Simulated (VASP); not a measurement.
# TiPd (P4/mmm) in VASP: notebook

Runs on TiPd. Level: PBEsol. Tasks: single point.

Everything below comes from runs of VASP 6.6.1. Logs are shortened: lines on timing, memory, paths and dates and some standing lists are left out, and cuts for length are marked.

## 1. The cell of the first run

The structure is tetragonal, space group P4/mmm (No. 123). Conventional cell: a = 3.671 Å, b = 3.671 Å, c = 2.386 Å, α = 90.00°, β = 90.00°, γ = 90.00°. Within 3.2 Å of Ti (site symmetry 4/mmm) lie 2 Ti at 2.39 Å and 8 Pd at 2.86 Å. Pd (site symmetry 4/mmm) has 2 Pd at 2.39 Å and 8 Ti at 2.86 Å within 3.2 Å.

## 2. Single point, PBEsol

INCAR reads:

```
PREC = Accurate
ENCUT = 520
EDIFF = 1E-7
ISMEAR = 0
SIGMA = 0.15
LREAL = False
LASPH = True
NELM = 100
ALGO = Fast
ISIF = 2
LWAVE = False
LCHARG = True
GGA = PS
LELF = True
LVHAR = True
NBANDS = 18
```

KPOINTS reads:

```
regular mesh
0
Gamma
  16 16 16
```

POSCAR reads:

```
TiPd
1.0
    3.6710418410      0.0000000000      0.0000000000
    0.0000000000      3.6710418410      0.0000000000
    0.0000000000      0.0000000000      2.3861771966
Ti Pd
1 1
Direct
    0.5000000000      0.5000000000      0.5000000000
    0.0000000000      0.0000000000      0.0000000000
```

Potentials or basis: VASP PAW PBE potentials, release 64 (Ti_sv, Pd).

The run is started by

```
> cat potpaw_PBE.64/Ti_sv/POTCAR potpaw_PBE.64/Pd/POTCAR > POTCAR
> mpirun -np 1 vasp_std > vasp.out
```

OUTCAR:

```text
PREC = Accurate
   ENCUT = 520
   EDIFF = 1E-7
   ISMEAR = 0
   LREAL = False
   LASPH = True
   NELM = 100
   ISIF = 2
   GGA = PS

 ion  position               nearest neighbor table
   1  0.500  0.500  0.500-   2 2.86   2 2.86   2 2.86   2 2.86   2 2.86   2 2.86   2 2.86   2 2.86

   2  0.000  0.000  0.000-   1 2.86   1 2.86   1 2.86   1 2.86   1 2.86   1 2.86   1 2.86   1 2.86

  LATTYP: Found a simple tetragonal cell.
 ALAT       =     3.6710418410
 C/A-ratio  =     0.6500000000

  Lattice vectors:

 A1 = (   3.6710418410,   0.0000000000,   0.0000000000)
 A2 = (   0.0000000000,   3.6710418410,   0.0000000000)
 A3 = (   0.0000000000,   0.0000000000,   2.3861771966)

Analysis of symmetry for initial positions (statically):
=====================================================================
 Subroutine PRICEL returns:
 Original cell was already a primitive cell.

 Routine SETGRP: Setting up the symmetry group for a
 simple tetragonal supercell.

 Subroutine GETGRP returns: Found 16 space group operations
 (whereof 16 operations were pure point group operations)
 out of a pool of 16 trial point group operations.

The static configuration has the point symmetry D_4h.

Analysis of symmetry for dynamics (positions and initial velocities):
=====================================================================
 Subroutine PRICEL returns:
 Original cell was already a primitive cell.

 Routine SETGRP: Setting up the symmetry group for a
 simple tetragonal supercell.

 Subroutine GETGRP returns: Found 16 space group operations
 (whereof 16 operations were pure point group operations)
 out of a pool of 16 trial point group operations.

The dynamic configuration has the point symmetry D_4h.

 Subroutine INISYM returns: Found 16 space group operations
 (whereof 16 operations are pure point group operations),
 and found     1 'primitive' translations

----------------------------------------------------------------------------------------

                                     Primitive cell

  volume of cell :      32.1574

  direct lattice vectors                    reciprocal lattice vectors
     3.671041841  0.000000000  0.000000000     0.272402234  0.000000000  0.000000000
     0.000000000  3.671041841  0.000000000     0.000000000  0.272402234  0.000000000
     0.000000000  0.000000000  2.386177197     0.000000000  0.000000000  0.419080361

[... 81 lines left out ...]
   ENCUT  =  520.0 eV  38.22 Ry    6.18 a.u.   6.83  6.83  4.44*2*pi/ulx,y,z
   NELM   =    100;   NELMIN=  2; NELMDL= -5     # of ELM steps
   EDIFF  = 0.1E-06   stopping-criterion for ELM
   LREAL  =      F    real-space projection
   EDIFFG = 0.1E-05   stopping-criterion for IOM
   NSW    =      0    number of steps for IOM
   IBRION =     -1    ionic relax: 0-MD 1-quasi-New 2-CG
   NFREE  =      0    steps in history (QN), initial steepest desc. (CG)
   ISIF   =      2    stress and relaxation
   ISYM   =      2    0-nonsym 1-usesym 2-fastsym
   POTIM  = 0.5000    time-step for ionic-motion
   TEBEG  =    0.0;   TEEND  =   0.0 temperature during run
   PSTRESS=    0.0 pullay stress
   NELECT =      22.0000    total number of electrons
   NUPDOWN=      -1.0000    fix difference up-down
   EMIN   =  10.00;   EMAX   =-10.00  energy-range for DOS
   EFERMI =   0.00;   METHOD = LEGACY
   ISMEAR =     0;   SIGMA  =   0.15  broadening in eV -4-tet -1-fermi 0-gaus
   EFERMI_NEDOS =   21; number of points for ismear=-14 and -15
   IALGO  =     68    algorithm
   IMIX   =      4    mixing-type and parameters
     AMIX     =   0.40;   BMIX     =  1.00
     AMIX_MAG =   1.60;   BMIX_MAG =  1.00
  volume/ion in A,a.u.               =      16.08       108.50
  Fermi-wavevector in a.u.,A,eV,Ry     =   1.442520  2.725968 28.311885  2.080865
  Thomas-Fermi vector in A             =   2.561031
   LORBIT       =      0    0 simple, 1 ext, 2 COOP (PROOUT), +10 PAW based schemes
   GGA     = PS    functional components
   LHFCALC =     F    Hartree Fock is set to
   AEXX    =    0.0000 exact exchange contribution
   IVDW    =     0    specifies the selected vdW correction
   LEPSILON=     F    determine dielectric tensor
   LRPA    =     F    only Hartree local field effects (RPA)
 non-spin polarized calculation
 RMM-DIIS sequential band-by-band and
 Gauss-broadening in eV      SIGMA  =   0.15
  energy-cutoff  :      520.00
  volume of cell :       32.16
 maximum number of plane-waves:       892
 NGX is ok and might be reduce to    28
   NGX = 13   NGY = 13   NGZ =  9

 number of electron      21.9999998 magnetization

 Free energy of the ion-electron system (eV)
  ---------------------------------------------------
  ext. energy  EPLUGINS =         0.00000000
  ---------------------------------------------------
  free energy    TOTEN  =       -14.41006931 eV

  energy without entropy =      -14.38434614  energy(sigma->0) =      -14.39720772

 E-fermi :   9.1869     XC(G=0): -12.3559

 val. band max:        9.1868549962   @ k =   0.3750   0.3750   0.2500
 cond. band min:       9.1881377233   @ k =   0.1250   0.0625   0.3125
 fundamental gap:      0.0012827271
 Fermi energy:         9.1869452259

 k-point     1 :       0.0000    0.0000    0.0000
  band No.  band energies     occupation
      1     -47.7141      2.00000
      2     -24.0991      2.00000
      3     -24.0991      2.00000
      4     -22.8689      2.00000
      5       2.1567      2.00000
      6       3.4524      2.00000
[... 481 lines left out ...]
      5       3.1328      2.00000
      6       4.8367      2.00000
[... 10 lines left out ...]
     17      17.8588      0.00000
     18      18.5860      0.00000

 [... further k-points ...]

------------------------ aborting loop because EDIFF is reached ----------------------------------------

  FORCE on cell =-STRESS in cart. coord.  units (eV):
  Direction    XX          YY          ZZ          XY          YZ          ZX
  --------------------------------------------------------------------------------------
  -------------------------------------------------------------------------------------
  Total       -3.4290641     -3.4290641      8.5803617      0.0000000     -0.0000000      0.0000000
  in kB     -170.8460049   -170.8460049    427.4987189      0.0000000     -0.0000000      0.0000000
  external PRESSURE =      28.6022363 kB  Pullay stress =       0.0000000 kB

 VOLUME and BASIS-vectors are now :
 -----------------------------------------------------------------------------
  energy-cutoff  :      520.00
  volume of cell :       32.16
      direct lattice vectors                 reciprocal lattice vectors
     3.671041841  0.000000000  0.000000000     0.272402234  0.000000000  0.000000000
     0.000000000  3.671041841  0.000000000     0.000000000  0.272402234  0.000000000
     0.000000000  0.000000000  2.386177197     0.000000000  0.000000000  0.419080361

 POSITION                                       TOTAL-FORCE (eV/Angst)
 -----------------------------------------------------------------------------------
      1.83552      1.83552      1.19309         0.000000      0.000000      0.000000
      0.00000      0.00000      0.00000         0.000000      0.000000      0.000000
 -----------------------------------------------------------------------------------
    total drift:                                0.000000      0.000000      0.000000

  FREE ENERGIE OF THE ION-ELECTRON SYSTEM (eV)
  ---------------------------------------------------
  free  energy   TOTEN  =       -14.4100693065 eV

  energy  without entropy=      -14.3843461421  energy(sigma->0) =      -14.39720772
```

OSZICAR:

```text
N       E                     dE             d eps       ncg     rms          rms(c)
DAV:   1     0.195523874537E+03    0.19552E+03   -0.11233E+04 14580   0.139E+03
DAV:   2    -0.952207011019E+00   -0.19648E+03   -0.19029E+03 15286   0.367E+02
DAV:   3    -0.153964704906E+02   -0.14444E+02   -0.14111E+02 23694   0.888E+01
[... 17 lines left out ...]
RMM:  21    -0.144100682868E+02   -0.64261E-06   -0.61540E-06 17673   0.933E-03    0.123E-03
RMM:  22    -0.144100687743E+02   -0.48749E-06   -0.46063E-06 15704   0.667E-03    0.187E-03
RMM:  23    -0.144100690252E+02   -0.25087E-06   -0.21935E-06 15047   0.547E-03    0.114E-03
RMM:  24    -0.144100692097E+02   -0.18450E-06   -0.17091E-06 14646   0.450E-03    0.600E-04
RMM:  25    -0.144100693065E+02   -0.96791E-07   -0.88721E-07 13167   0.366E-03
   1 F= -.14410069E+02 E0= -.14397208E+02  d E =-.257232E-01
```

It took 3.4 min on 1 thread of AMD EPYC 9R45 (Zen 5), shared host; peak memory 0.31 GiB.

Results:

- Free energy: -14.4101 eV
- Pressure: 2.9 GPa
- Band gap on the k mesh: zero (band 11 reaches 10.37 eV, above the bottom of band 12 at 7.97 eV)

Caveat: the PAW data sets were made with another functional, which shifts forces and pressure a little.

## 3. Single point, PBEsol

INCAR reads:

```
SYSTEM = TiPd
ALGO = Fast ; EDIFF = 1E-7
ENCUT = 520 ; GGA = PS
ISIF = 2 ; ISMEAR = 0
LASPH = .TRUE. ; LCHARG = .FALSE.
LREAL = .FALSE. ; LWAVE = .FALSE.
NBANDS = 18 ; NELM = 80
PREC = Accurate ; SIGMA = 0.15
```

KPOINTS reads:

```
k-points
0
G
  16 16 16
  0 0 0
```

POSCAR reads:

```
TiPd
1.0
    2.7779858779      0.0000000000      0.0000000000
    0.0000000000      2.7779858779      0.0000000000
    0.0000000000      0.0000000000      4.1669788168
Ti Pd
1 1
Direct
    0.5000000000      0.5000000000      0.5000000000
    0.0000000000      0.0000000000      0.0000000000
```

Potentials or basis: VASP PAW PBE potentials, release 64 (Ti_sv, Pd).

The run is started by

```
> cat potpaw_PBE.64/Ti_sv/POTCAR potpaw_PBE.64/Pd/POTCAR > POTCAR
> mpirun -np 1 vasp_std > vasp.out
```

OUTCAR:

```text
SYSTEM = TiPd
   EDIFF = 1E-7
   ENCUT = 520
   GGA = PS
   ISIF = 2
   ISMEAR = 0
   LASPH = .TRUE.
   LREAL = .FALSE.
   NELM = 80
   PREC = Accurate

 ion  position               nearest neighbor table
   1  0.500  0.500  0.500-   2 2.86   2 2.86   2 2.86   2 2.86   2 2.86   2 2.86   2 2.86   2 2.86

   2  0.000  0.000  0.000-   1 2.86   1 2.86   1 2.86   1 2.86   1 2.86   1 2.86   1 2.86   1 2.86

  LATTYP: Found a simple tetragonal cell.
 ALAT       =     2.7779858779
 C/A-ratio  =     1.5000000000

  Lattice vectors:

[... 694 lines left out ...]

  FORCE on cell =-STRESS in cart. coord.  units (eV):
  Direction    XX          YY          ZZ          XY          YZ          ZX
  --------------------------------------------------------------------------------------
  -------------------------------------------------------------------------------------
  Total       -1.5014625     -1.5014625     -3.7145355      0.0000000     -0.0000000      0.0000000
  in kB      -74.8072518    -74.8072518   -185.0690258      0.0000000     -0.0000000      0.0000000
  external PRESSURE =    -111.5611764 kB  Pullay stress =       0.0000000 kB

 VOLUME and BASIS-vectors are now :
 -----------------------------------------------------------------------------
  energy-cutoff  :      520.00
  volume of cell :       32.16
      direct lattice vectors                 reciprocal lattice vectors
     2.777985878  0.000000000  0.000000000     0.359973032  0.000000000  0.000000000
     0.000000000  2.777985878  0.000000000     0.000000000  0.359973032  0.000000000
     0.000000000  0.000000000  4.166978817     0.000000000  0.000000000  0.239982021

 POSITION                                       TOTAL-FORCE (eV/Angst)
 -----------------------------------------------------------------------------------
      1.38899      1.38899      2.08349         0.000000      0.000000      0.000000
      0.00000      0.00000      0.00000         0.000000      0.000000      0.000000
 -----------------------------------------------------------------------------------
    total drift:                                0.000000      0.000000     -0.000000

  FREE ENERGIE OF THE ION-ELECTRON SYSTEM (eV)
  ---------------------------------------------------
  free  energy   TOTEN  =       -15.2863187128 eV

  energy  without entropy=      -15.2597155281  energy(sigma->0) =      -15.27301712
```

OSZICAR:

```text
N       E                     dE             d eps       ncg     rms          rms(c)
DAV:   1     0.192674715511E+03    0.19267E+03   -0.11203E+04 14580   0.138E+03
DAV:   2    -0.263334034147E+01   -0.19531E+03   -0.18935E+03 15142   0.366E+02
DAV:   3    -0.167112746994E+02   -0.14078E+02   -0.13887E+02 22992   0.886E+01
[... 21 lines left out ...]
RMM:  25    -0.152863181616E+02   -0.25048E-06   -0.25014E-06 12650   0.555E-03    0.110E-03
RMM:  26    -0.152863183725E+02   -0.21090E-06   -0.20630E-06 11401   0.460E-03    0.120E-03
RMM:  27    -0.152863185102E+02   -0.13761E-06   -0.13468E-06 10585   0.395E-03    0.129E-03
RMM:  28    -0.152863186326E+02   -0.12247E-06   -0.11204E-06 10838   0.357E-03    0.101E-03
RMM:  29    -0.152863187128E+02   -0.80156E-07   -0.78428E-07  9943   0.312E-03
   1 F= -.15286319E+02 E0= -.15273017E+02  d E =-.266032E-01
```

Wall time 3.9 min (1 thread of AMD EPYC 9R45 (Zen 5), shared host); peak memory 0.32 GiB.

What came out:

```yaml
Free_energy: -15.2863 eV
Pressure: -11.2 GPa
Band_gap_on_the_k_mesh: zero (band 11 reaches 11.07 eV, above the bottom of band 12 at 8.07 eV)
```

Stress tensor (GPa, compression positive):
```
 -7.48   0.00   0.00
  0.00  -7.48   0.00
  0.00   0.00 -18.51
```

Levels at points of the mesh, in eV from the Fermi level:
| k point | band 8 | band 9 | band 10 | band 11 | band 12 | band 13 | band 14 | band 15 |
| --- | --- | --- | --- | --- | --- | --- | --- | --- |
| (0.00, 0.00, 0.00) | -2.38 | -2.38 | -1.28 | -0.63 | 0.28 | 2.02 | 2.71 | 2.71 |
| (0.50, 0.00, 0.00) | -2.40 | -2.25 | -1.92 | -0.95 | -0.33 | 1.59 | 1.66 | 2.37 |
| (0.50, 0.50, 0.00) | -4.20 | -0.36 | 0.43 | 2.01 | 2.01 | 2.63 | 3.14 | 3.14 |
| (0.00, 0.00, 0.50) | -2.78 | -2.14 | -2.14 | -1.25 | -1.00 | 0.62 | 1.98 | 1.98 |
| (0.50, 0.00, 0.50) | -2.57 | -2.20 | -0.20 | 0.44 | 0.47 | 0.60 | 2.10 | 2.71 |
| (0.50, 0.50, 0.50) | -2.17 | -2.10 | -0.71 | -0.71 | -0.36 | 1.94 | 4.04 | 8.18 |

Caveat: the PAW data sets were made with another functional, which shifts forces and pressure a little.
